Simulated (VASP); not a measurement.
# K2RbRhF6 (Fm-3m) in VASP: single point with r2SCAN

Aim: the single point of K2RbRhF6 with r2SCAN.

Everything below comes from runs of VASP 6.6.1. Logs are shortened: lines on timing, memory, paths and dates and some standing lists are left out, and cuts for length are marked.

### Step 1. The cell of the first run

Symmetry: Fm-3m, No. 225, cubic system. Conventional cell: a = 9.241 Å, b = 9.241 Å, c = 9.241 Å, α = 90.00°, β = 90.00°, γ = 90.00°. K (site symmetry -43m) has 12 F at 3.28 Å and 4 Rb at 4.00 Å and 4 Rh at 4.00 Å within 4.3 Å. Rb (site symmetry m-3m) has 6 F at 2.61 Å within 3.4 Å. Rh (site symmetry m-3m) has 6 F at 2.01 Å within 2.7 Å. F (site symmetry 4mm) has 1 Rh at 2.01 Å and 1 Rb at 2.61 Å within 2.7 Å.

### Step 2. Single point, r2SCAN

The input, POSCAR:

```
K2RbRhF6
1.0
    0.0000000000      4.6204250000      4.6204250000
    4.6204250000      0.0000000000      4.6204250000
    4.6204250000      4.6204250000      0.0000000000
K Rb Rh F
2 1 1 6
Direct
    0.7500000000      0.7500000000      0.7500000000
    0.2500000000      0.2500000000      0.2500000000
    0.5000000000      0.5000000000      0.5000000000
    0.0000000000      0.0000000000      0.0000000000
    0.7824360000      0.2175640000      0.2175640000
    0.2175640000      0.2175640000      0.7824360000
    0.2175640000      0.7824360000      0.7824360000
    0.2175640000      0.7824360000      0.2175640000
    0.7824360000      0.2175640000      0.7824360000
    0.7824360000      0.7824360000      0.2175640000
```

The input, INCAR.step1:

```
ALGO     = Normal         # electronic algorithm
EDIFF    = 1E-4           # SCF threshold, eV
ENCUT    = 520            # plane-wave cutoff, eV
GGA      = PE             # functional
ISMEAR   = -1             # smearing method
LASPH    = T              # aspherical terms in the spheres
LCHARG   = F              # write CHGCAR
LREAL    = F              # projectors in reciprocal space
LWAVE    = T              # write WAVECAR
NBANDS   = 53             # bands
NELM     = 100            # most SCF steps
PREC     = Accurate       # precision mode
SIGMA    = 0.1            # smearing width, eV
```

The input, INCAR.step2:

```
ALGO     = Normal         # electronic algorithm
EDIFF    = 1E-6           # SCF threshold, eV
ENCUT    = 520            # plane-wave cutoff, eV
ISIF     = 2              # what is computed and relaxed
ISMEAR   = -1             # smearing method
ISTART   = 1            
LASPH    = T              # aspherical terms in the spheres
LCHARG   = F              # write CHGCAR
LMIXTAU  = T            
LREAL    = F              # projectors in reciprocal space
LWAVE    = F              # write WAVECAR
METAGGA  = R2SCAN         # meta-GGA
NBANDS   = 53             # bands
NELM     = 100            # most SCF steps
PREC     = Accurate       # precision mode
SIGMA    = 0.1            # smearing width, eV
```

The input, KPOINTS:

```
k-points
0
Gamma
  5 5 5
```

Potentials or basis: VASP PAW PBE potentials, release 64 (K_sv, Rb_sv, Rh_pv, F).

Started as:

```bash
cat potpaw_PBE.64/K_sv/POTCAR potpaw_PBE.64/Rb_sv/POTCAR potpaw_PBE.64/Rh_pv/POTCAR potpaw_PBE.64/F/POTCAR > POTCAR
cp INCAR.step1 INCAR
mpirun -np 1 vasp_std > vasp.out
cp INCAR.step2 INCAR
mpirun -np 1 vasp_std > vasp.out
```

OUTCAR:

```text
EDIFF = 1E-6
   ENCUT = 520
   ISIF = 2
   ISMEAR = -1
   ISTART = 1
   LASPH = T
   LREAL = F
   METAGGA = R2SCAN
   NELM = 100
   PREC = Accurate

 ion  position               nearest neighbor table
   1  0.750  0.750  0.750-   3 4.00   3 4.00   3 4.00   3 4.00
   2  0.250  0.250  0.250-   3 4.00   3 4.00   3 4.00   3 4.00
   3  0.500  0.500  0.500-   5 2.61   6 2.61   7 2.61   8 2.61   9 2.61  10 2.61   2 4.00   2 4.00
                             1 4.00   2 4.00   2 4.00   1 4.00   1 4.00   1 4.00
   4  0.000  0.000  0.000-   5 2.01   6 2.01   7 2.01   8 2.01   9 2.01  10 2.01
   5  0.782  0.218  0.218-   4 2.01   3 2.61
   6  0.218  0.218  0.782-   4 2.01   3 2.61
   7  0.218  0.782  0.782-   4 2.01   3 2.61
   8  0.218  0.782  0.218-   4 2.01   3 2.61
   9  0.782  0.218  0.782-   4 2.01   3 2.61
  10  0.782  0.782  0.218-   4 2.01   3 2.61

  LATTYP: Found a face centered cubic cell.
 ALAT       =     9.2408500000

  Lattice vectors:

 A1 = (   0.0000000000,   4.6204250000,   4.6204250000)
 A2 = (   4.6204250000,   0.0000000000,   4.6204250000)
 A3 = (   4.6204250000,   4.6204250000,   0.0000000000)

Analysis of symmetry for initial positions (statically):
[... 33 lines left out ...]
                                     Primitive cell

  volume of cell :     197.2767

  direct lattice vectors                    reciprocal lattice vectors
     0.000000000  4.620425000  4.620425000    -0.108215153  0.108215153  0.108215153
     4.620425000  0.000000000  4.620425000     0.108215153 -0.108215153  0.108215153
     4.620425000  4.620425000  0.000000000     0.108215153  0.108215153 -0.108215153

  length of vectors
     6.534267699  6.534267699  6.534267699     0.187434144  0.187434144  0.187434144

  position of ions in fractional coordinates (direct lattice)
     0.750000000  0.750000000  0.750000000
     0.250000000  0.250000000  0.250000000
     0.500000000  0.500000000  0.500000000
     0.000000000  0.000000000  0.000000000
     0.782436000  0.217564000  0.217564000
     0.217564000  0.217564000  0.782436000
     0.217564000  0.782436000  0.782436000
     0.217564000  0.782436000  0.217564000
     0.782436000  0.217564000  0.782436000
     0.782436000  0.782436000  0.217564000

  ion indices of the primitive-cell ions
   primitive index   ion index
                 1           1
                 2           2
                 3           3
                 4           4
                 5           5
                 6           6
                 7           7
                 8           8
                 9           9
                10          10

----------------------------------------------------------------------------------------

 KPOINTS: k-points

Automatic generation of k-mesh.
 Grid dimensions read from file:
 generate k-points for:    5    5    5

 Generating k-lattice:

  Cartesian coordinates                     Fractional coordinates (reciprocal lattice)
    -0.021643031  0.021643031  0.021643031     0.200000000  0.000000000  0.000000000
     0.021643031 -0.021643031  0.021643031     0.000000000  0.200000000  0.000000000
     0.021643031  0.021643031 -0.021643031     0.000000000  0.000000000  0.200000000

  Length of vectors
     0.037486829  0.037486829  0.037486829

  Shift w.r.t. Gamma in fractional coordinates (k-lattice)
     0.000000000  0.000000000  0.000000000

 Subroutine IBZKPT returns following result:
 ===========================================

 Found     10 irreducible k-points:

 Following reciprocal coordinates:
            Coordinates               Weight
  0.000000  0.000000  0.000000      1.000000
  0.200000  0.000000  0.000000      8.000000
  0.400000  0.000000  0.000000      8.000000
  0.200000  0.200000  0.000000      6.000000
  0.400000  0.200000  0.000000     24.000000
 -0.400000  0.200000  0.000000     24.000000
 -0.200000  0.200000  0.000000     12.000000
  0.400000  0.400000  0.000000      6.000000
 -0.400000  0.400000  0.000000     12.000000
 -0.400000  0.400000  0.200000     24.000000
   k-points           NKPTS =     10   k-points in BZ     NKDIM =     10   number of bands    NBANDS=     53
   number of dos      NEDOS =    301   number of ions     NIONS =     10
   total plane-waves  NPLWV = 125000
   dimension x,y,z NGX =    50 NGY =   50 NGZ =   50
   dimension x,y,z NGXF=   100 NGYF=  100 NGZF=  100
   ions per type =               2   1   1   6
   NGX,Y,Z   is equivalent  to a cutoff of  12.72, 12.72, 12.72 a.u.
   NGXF,Y,Z  is equivalent  to a cutoff of  25.44, 25.44, 25.44 a.u.
 SYSTEM =  unknown system
   PREC   = accura    normal or accurate (medium, high low for compatibility)
   ISTART =      1    job   : 0-new  1-cont  2-samecut
   ICHARG =      0    charge: 1-file 2-atom 10-const
   ISPIN  =      1    spin polarized calculation?
   LNONCOLLINEAR =      F non collinear calculations
   LSORBIT =      F    spin-orbit coupling
   LASPH  =      T    aspherical Exc in radial PAW
   ENCUT  =  520.0 eV  38.22 Ry    6.18 a.u.  12.15 12.15 12.15*2*pi/ulx,y,z
   NELM   =    100;   NELMIN=  2; NELMDL=  0     # of ELM steps
   EDIFF  = 0.1E-05   stopping-criterion for ELM
   LREAL  =      F    real-space projection
   EDIFFG = 0.1E-04   stopping-criterion for IOM
   NSW    =      0    number of steps for IOM
   IBRION =     -1    ionic relax: 0-MD 1-quasi-New 2-CG
   NFREE  =      0    steps in history (QN), initial steepest desc. (CG)
   ISIF   =      2    stress and relaxation
   ISYM   =      2    0-nonsym 1-usesym 2-fastsym
   POTIM  = 0.5000    time-step for ionic-motion
   TEBEG  =    0.0;   TEEND  =   0.0 temperature during run
   PSTRESS=    0.0 pullay stress
   NELECT =      84.0000    total number of electrons
   NUPDOWN=      -1.0000    fix difference up-down
   EMIN   =  10.00;   EMAX   =-10.00  energy-range for DOS
   EFERMI =   0.00;   METHOD = LEGACY
   ISMEAR =    -1;   SIGMA  =   0.10  broadening in eV -4-tet -1-fermi 0-gaus
   EFERMI_NEDOS =   21; number of points for ismear=-14 and -15
   IALGO  =     38    algorithm
   IMIX   =      4    mixing-type and parameters
     AMIX     =   0.40;   BMIX     =  1.00
     AMIX_MAG =   1.60;   BMIX_MAG =  1.00
  volume/ion in A,a.u.               =      19.73       133.13
  Fermi-wavevector in a.u.,A,eV,Ry     =   1.231618  2.327420 20.638442  1.516883
  Thomas-Fermi vector in A             =   2.366420
   LORBIT       =      0    0 simple, 1 ext, 2 COOP (PROOUT), +10 PAW based schemes
   METAGGA = R2SCAN    functional components
   LHFCALC =     F    Hartree Fock is set to
   AEXX    =    0.0000 exact exchange contribution
   IVDW    =     0    specifies the selected vdW correction
   LEPSILON=     F    determine dielectric tensor
   LRPA    =     F    only Hartree local field effects (RPA)
 non-spin polarized calculation
  energy-cutoff  :      520.00
  volume of cell :      197.28
 maximum number of plane-waves:      5325
 NGX is ok and might be reduce to    50
   NGX = 25   NGY = 25   NGZ = 25

 number of electron      83.9999991 magnetization

 Free energy of the ion-electron system (eV)
  ---------------------------------------------------
  ext. energy  EPLUGINS =         0.00000000
  ---------------------------------------------------
  free energy    TOTEN  =       -93.95488691 eV

  energy without entropy =      -93.95487630  energy(sigma->0) =      -93.95488161

 E-fermi :   0.9138     XC(G=0):  -8.6001

 val. band max:       -0.4791643678   @ k =  -0.4000   0.4000   0.0000
 cond. band min:       2.2104390645   @ k =  -0.4000   0.4000   0.0000
 fundamental gap:      2.6896034323
 Fermi energy:         0.9138413600

 k-point     1 :       0.0000    0.0000    0.0000
  band No.  band energies     occupation
      1     -47.8965      2.00000
      2     -47.8965      2.00000
      3     -47.8965      2.00000
      4     -31.2290      2.00000
      5     -31.2238      2.00000
      6     -26.0600      2.00000
[... 45 lines left out ...]
     52       7.4134      0.00000
     53       7.4134      0.00000

 k-point     2 :       0.2000    0.0000    0.0000
  band No.  band energies     occupation
      1     -47.8965      2.00000
      2     -47.8965      2.00000
      3     -47.8965      2.00000
      4     -31.2284      2.00000
      5     -31.2243      2.00000
      6     -26.0574      2.00000
[... 45 lines left out ...]
     52       7.4434      0.00000
     53       7.4434      0.00000

 k-point     3 :       0.4000    0.0000    0.0000
  band No.  band energies     occupation
      1     -47.8965      2.00000
      2     -47.8965      2.00000
      3     -47.8965      2.00000
      4     -31.2270      2.00000
      5     -31.2254      2.00000
      6     -26.0531      2.00000
[... 45 lines left out ...]
     52       7.6494      0.00000
     53       7.6494      0.00000
[... 281 lines left out ...]
 k-point     9 :      -0.4000    0.4000    0.0000
  band No.  band energies     occupation
      1     -47.8965      2.00000
      2     -47.8965      2.00000
      3     -47.8965      2.00000
      4     -31.2267      2.00000
      5     -31.2256      2.00000
      6     -26.0539      2.00000
[... 45 lines left out ...]
     52       7.7707      0.00000
     53       7.8425      0.00000

 k-point    10 :      -0.4000    0.4000    0.2000
  band No.  band energies     occupation
      1     -47.8965      2.00000
      2     -47.8965      2.00000
      3     -47.8965      2.00000
      4     -31.2266      2.00000
      5     -31.2257      2.00000
      6     -26.0535      2.00000
[... 45 lines left out ...]
     52       7.9206      0.00000
     53       8.0174      0.00000

------------------------ aborting loop because EDIFF is reached ----------------------------------------

  FORCE on cell =-STRESS in cart. coord.  units (eV):
  Direction    XX          YY          ZZ          XY          YZ          ZX
  --------------------------------------------------------------------------------------
  -------------------------------------------------------------------------------------
  Total       -3.3530608     -3.3530608     -3.3530608     -0.0000000      0.0000000      0.0000000
  in kB      -27.2317930    -27.2317930    -27.2317930     -0.0000000      0.0000000      0.0000000
  external PRESSURE =     -27.2317930 kB  Pullay stress =       0.0000000 kB

 VOLUME and BASIS-vectors are now :
 -----------------------------------------------------------------------------
  energy-cutoff  :      520.00
  volume of cell :      197.28
      direct lattice vectors                 reciprocal lattice vectors
     0.000000000  4.620425000  4.620425000    -0.108215153  0.108215153  0.108215153
     4.620425000  0.000000000  4.620425000     0.108215153 -0.108215153  0.108215153
     4.620425000  4.620425000  0.000000000     0.108215153  0.108215153 -0.108215153

 POSITION                                       TOTAL-FORCE (eV/Angst)
 -----------------------------------------------------------------------------------
      6.93064      6.93064      6.93064        -0.000000     -0.000000     -0.000000
      2.31021      2.31021      2.31021         0.000000      0.000000      0.000000
      4.62043      4.62043      4.62043        -0.000000     -0.000000     -0.000000
      0.00000      0.00000      0.00000        -0.000000      0.000000      0.000000
      2.01048      4.62043      4.62043        -0.375309      0.000000      0.000000
      4.62043      4.62043      2.01048        -0.000000      0.000000     -0.375309
      7.23037      4.62043      4.62043         0.375309      0.000000      0.000000
      4.62043      2.01048      4.62043        -0.000000     -0.375309      0.000000
      4.62043      7.23037      4.62043        -0.000000      0.375309      0.000000
      4.62043      4.62043      7.23037        -0.000000      0.000000      0.375309
 -----------------------------------------------------------------------------------
    total drift:                                0.000000      0.000000      0.000000

  FREE ENERGIE OF THE ION-ELECTRON SYSTEM (eV)
  ---------------------------------------------------
  free  energy   TOTEN  =       -93.9548869134 eV

  energy  without entropy=      -93.9548762975  energy(sigma->0) =      -93.95488161
```

Wall time 15 min (1 thread of Oxide Virtual Turin-like, shared host); peak memory 0.41 GiB.

Results:

```
Free energy            : -93.9549 eV
Pressure               : -2.7 GPa
Largest force          : 0.375 eV/Å
Band gap on the k mesh : 2.69 eV, direct
```

Forces in eV/Å, atoms in the order of the input:
```
K    0.000  0.000  0.000
K    0.000  0.000  0.000
Rb   0.000  0.000  0.000
Rh   0.000  0.000  0.000
F   -0.375  0.000  0.000
F    0.000  0.000 -0.375
F    0.375  0.000  0.000
F    0.000 -0.375  0.000
F    0.000  0.375  0.000
F    0.000  0.000  0.375
```

Caveat: the PAW data sets were made with another functional, which shifts forces and pressure a little. r2SCAN opens gaps a little over a GGA but as a rule still falls short of measured ones.
